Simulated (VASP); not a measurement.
# LaSi2Ir2 (P4/nmm) in VASP: further runs, part 2 of 2

VASP 6.6.1. Earlier steps stand in the parts before.

## 3. Single point, PBEsol

This run uses another cell than the first one, of 17.27 Å³/atom.

INCAR

```
ALGO = Normal
EDIFF = 1E-6
ENCUT = 520
GGA = PS
ISIF = 2
ISMEAR = 1
LASPH = T
LCHARG = F
LREAL = F
LWAVE = F
NBANDS = 48
NELM = 80
PREC = Accurate
SIGMA = 0.1
```

KPOINTS

```
k-points
0
Gamma
  7 7 3
```

POSCAR

```
LaSi2Ir2
1.0
    4.1792857263      0.0000000000      0.0000000000
    0.0000000000      4.1792857263      0.0000000000
    0.0000000000      0.0000000000      9.8901238120
La Si Ir
2 4 4
Direct
    0.0000000000      0.5000000000      0.2564410000
    0.5000000000      0.0000000000      0.7435590000
    0.5000000000      0.0000000000      0.1274900000
    0.0000000000      0.5000000000      0.8725100000
    0.5000000000      0.5000000000      0.5000000000
    0.0000000000      0.0000000000      0.5000000000
    0.5000000000      0.0000000000      0.3737290000
    0.0000000000      0.5000000000      0.6262710000
    0.5000000000      0.5000000000      0.0000000000
    0.0000000000      0.0000000000      0.0000000000
```

Potentials or basis: VASP PAW PBE potentials, release 64 (La, Si, Ir).

Command:

```console
$ cat potpaw_PBE.64/La/POTCAR potpaw_PBE.64/Si/POTCAR potpaw_PBE.64/Ir/POTCAR > POTCAR
$ mpirun -np 1 vasp_std > vasp.out
```

OUTCAR:

```text
EDIFF = 1E-6
   ENCUT = 520
   GGA = PS
   ISIF = 2
   ISMEAR = 1
   LASPH = T
   LREAL = F
   NELM = 80
   PREC = Accurate

 ion  position               nearest neighbor table
   1  0.000  0.500  0.256-   7 3.17   7 3.17   7 3.17   7 3.17   6 3.19   5 3.19   5 3.19   6 3.19
                             3 3.22   3 3.22   3 3.22   3 3.22  10 3.29   9 3.29  10 3.29   9 3.29
   2  0.500  0.000  0.744-   8 3.17   8 3.17   8 3.17   8 3.17   6 3.19   6 3.19   5 3.19   5 3.19
                             4 3.22   4 3.22   4 3.22   4 3.22   9 3.29  10 3.29  10 3.29   9 3.29
   3  0.500  0.000  0.127-   7 2.44   9 2.44  10 2.44   9 2.44  10 2.44   1 3.22   1 3.22   1 3.22
                             1 3.22
   4  0.000  0.500  0.873-   8 2.44   9 2.44  10 2.44  10 2.44   9 2.44   2 3.22   2 3.22   2 3.22
                             2 3.22
   5  0.500  0.500  0.500-   7 2.43   8 2.43   7 2.43   8 2.43   6 2.96   6 2.96   6 2.96   6 2.96
                             1 3.19   2 3.19   2 3.19   1 3.19
   6  0.000  0.000  0.500-   7 2.43   8 2.43   8 2.43   7 2.43   5 2.96   5 2.96   5 2.96   5 2.96
                             2 3.19   1 3.19   2 3.19   1 3.19
   7  0.500  0.000  0.374-   5 2.43   6 2.43   5 2.43   6 2.43   3 2.44   1 3.17   1 3.17   1 3.17
                             1 3.17
   8  0.000  0.500  0.626-   5 2.43   6 2.43   6 2.43   5 2.43   4 2.44   2 3.17   2 3.17   2 3.17
                             2 3.17
   9  0.500  0.500  0.000-   3 2.44   4 2.44   3 2.44   4 2.44  10 2.96  10 2.96  10 2.96  10 2.96
                             1 3.29   2 3.29   2 3.29   1 3.29
  10  0.000  0.000  0.000-   3 2.44   4 2.44   4 2.44   3 2.44   9 2.96   9 2.96   9 2.96   9 2.96
                             2 3.29   1 3.29   2 3.29   1 3.29

  LATTYP: Found a simple tetragonal cell.
 ALAT       =     4.1792857263
 C/A-ratio  =     2.3664627067

  Lattice vectors:

 A1 = (   4.1792857263,   0.0000000000,   0.0000000000)
 A2 = (   0.0000000000,   4.1792857263,   0.0000000000)
 A3 = (   0.0000000000,   0.0000000000,   9.8901238120)

Analysis of symmetry for initial positions (statically):
=====================================================================
 Subroutine PRICEL returns:
 Original cell was already a primitive cell.

 Routine SETGRP: Setting up the symmetry group for a
[... 166 lines left out ...]
  energy-cutoff  :      520.00
  volume of cell :      172.75
 maximum number of plane-waves:      4670
 NGX is ok and might be reduce to    32
   NGX = 15   NGY = 15   NGZ = 37

 number of electron      73.9999996 magnetization

 Free energy of the ion-electron system (eV)
  ---------------------------------------------------
  ext. energy  EPLUGINS =         0.00000000
  ---------------------------------------------------
  free energy    TOTEN  =       -83.59797318 eV

  energy without entropy =      -83.59537370  energy(sigma->0) =      -83.59710668

 E-fermi :   9.6012     XC(G=0): -11.9508

 val. band max:        9.5983123152   @ k =   0.4286   0.2857   0.0000
 cond. band min:       9.6031230449   @ k =   0.2857   0.2857   0.0000
 fundamental gap:      0.0048107297
 Fermi energy:         9.6011641440

 k-point     1 :       0.0000    0.0000    0.0000
  band No.  band energies     occupation
      1     -22.1880      2.00000
      2     -22.1841      2.00000
      3      -6.4675      2.00000
      4      -6.2396      2.00000
      5      -5.9234      2.00000
      6      -5.9234      2.00000
[... 1009 lines left out ...]
     47      12.6255      0.00000
     48      12.6373      0.00000

------------------------ aborting loop because EDIFF is reached ----------------------------------------

  FORCE on cell =-STRESS in cart. coord.  units (eV):
  Direction    XX          YY          ZZ          XY          YZ          ZX
  --------------------------------------------------------------------------------------
  -------------------------------------------------------------------------------------
  Total        0.2333088      0.2333088      0.5333667      0.0000000      0.0000000      0.0000000
  in kB        2.1638935      2.1638935      4.9468713      0.0000000      0.0000000      0.0000000
  external PRESSURE =       3.0915528 kB  Pullay stress =       0.0000000 kB

 VOLUME and BASIS-vectors are now :
 -----------------------------------------------------------------------------
  energy-cutoff  :      520.00
  volume of cell :      172.75
      direct lattice vectors                 reciprocal lattice vectors
     4.179285726  0.000000000  0.000000000     0.239275337  0.000000000  0.000000000
     0.000000000  4.179285726  0.000000000     0.000000000  0.239275337  0.000000000
     0.000000000  0.000000000  9.890123812     0.000000000  0.000000000  0.101110969

 POSITION                                       TOTAL-FORCE (eV/Angst)
 -----------------------------------------------------------------------------------
      0.00000      2.08964      2.53623         0.000000     -0.000000     -0.022091
      2.08964      0.00000      7.35389        -0.000000     -0.000000      0.022091
      2.08964      0.00000      1.26089        -0.000000      0.000000      0.193163
      0.00000      2.08964      8.62923         0.000000      0.000000     -0.193163
      2.08964      2.08964      4.94506         0.000000     -0.000000      0.000000
      0.00000      0.00000      4.94506         0.000000      0.000000      0.000000
      2.08964      0.00000      3.69623         0.000000     -0.000000     -0.086418
      0.00000      2.08964      6.19390         0.000000      0.000000      0.086418
      2.08964      2.08964      0.00000        -0.000000      0.000000      0.000000
      0.00000      0.00000      0.00000         0.000000     -0.000000      0.000000
 -----------------------------------------------------------------------------------
    total drift:                                0.000000     -0.000000     -0.000000

  FREE ENERGIE OF THE ION-ELECTRON SYSTEM (eV)
  ---------------------------------------------------
  free  energy   TOTEN  =       -83.5979731773 eV

  energy  without entropy=      -83.5953736966  energy(sigma->0) =      -83.59710668
```

OSZICAR:

```text
N       E                     dE             d eps       ncg     rms          rms(c)
DAV:   1     0.714117577034E+03    0.71412E+03   -0.28021E+04  1960   0.206E+03
DAV:   2     0.958164816058E+02   -0.61830E+03   -0.56743E+03  2056   0.439E+02
DAV:   3    -0.561083576741E+02   -0.15192E+03   -0.14185E+03  2592   0.201E+02
[... 11 lines left out ...]
DAV:  15    -0.835979610515E+02   -0.49168E-05   -0.15412E-04  3704   0.701E-02    0.196E-02
DAV:  16    -0.835979709645E+02   -0.99129E-05   -0.68121E-05  3736   0.406E-02    0.147E-02
DAV:  17    -0.835979720131E+02   -0.10486E-05   -0.13040E-05  3488   0.194E-02    0.920E-03
DAV:  18    -0.835979729212E+02   -0.90806E-06   -0.20483E-05  3288   0.201E-02    0.198E-03
DAV:  19    -0.835979731773E+02   -0.25614E-06   -0.21707E-06  2072   0.112E-02
   1 F= -.83597973E+02 E0= -.83597107E+02  d E =-.259948E-02
```

Run time: 19 min. Hardware: 1 thread of Intel Xeon 8259CL, shared host; peak memory 0.38 GiB.

What came out:

- Free energy: -83.5980 eV
- Pressure: 0.3 GPa
- Largest force: 0.193 eV/Å
- Band gap on the k mesh: zero (bands 37 and 38 overlap by 1.65 eV)

Forces in eV/Å, atoms in the order of the input:
```
La   0.000  0.000 -0.022
La   0.000  0.000  0.022
Si   0.000  0.000  0.193
Si   0.000  0.000 -0.193
Si   0.000  0.000  0.000
Si   0.000  0.000  0.000
Ir   0.000  0.000 -0.086
Ir   0.000  0.000  0.086
Ir   0.000  0.000  0.000
Ir   0.000  0.000  0.000
```

Levels at points of the mesh, in eV from the Fermi level:
```csv
k point,band 34,band 35,band 36,band 37,band 38,band 39
"(0.00, 0.00, 0.00)",-0.71,0.19,0.19,0.43,0.82,1.64
```

Caveat: the PAW data sets were made with another functional, which shifts forces and pressure a little; spin-orbit coupling is left out, which moves the levels of the heavy elements.
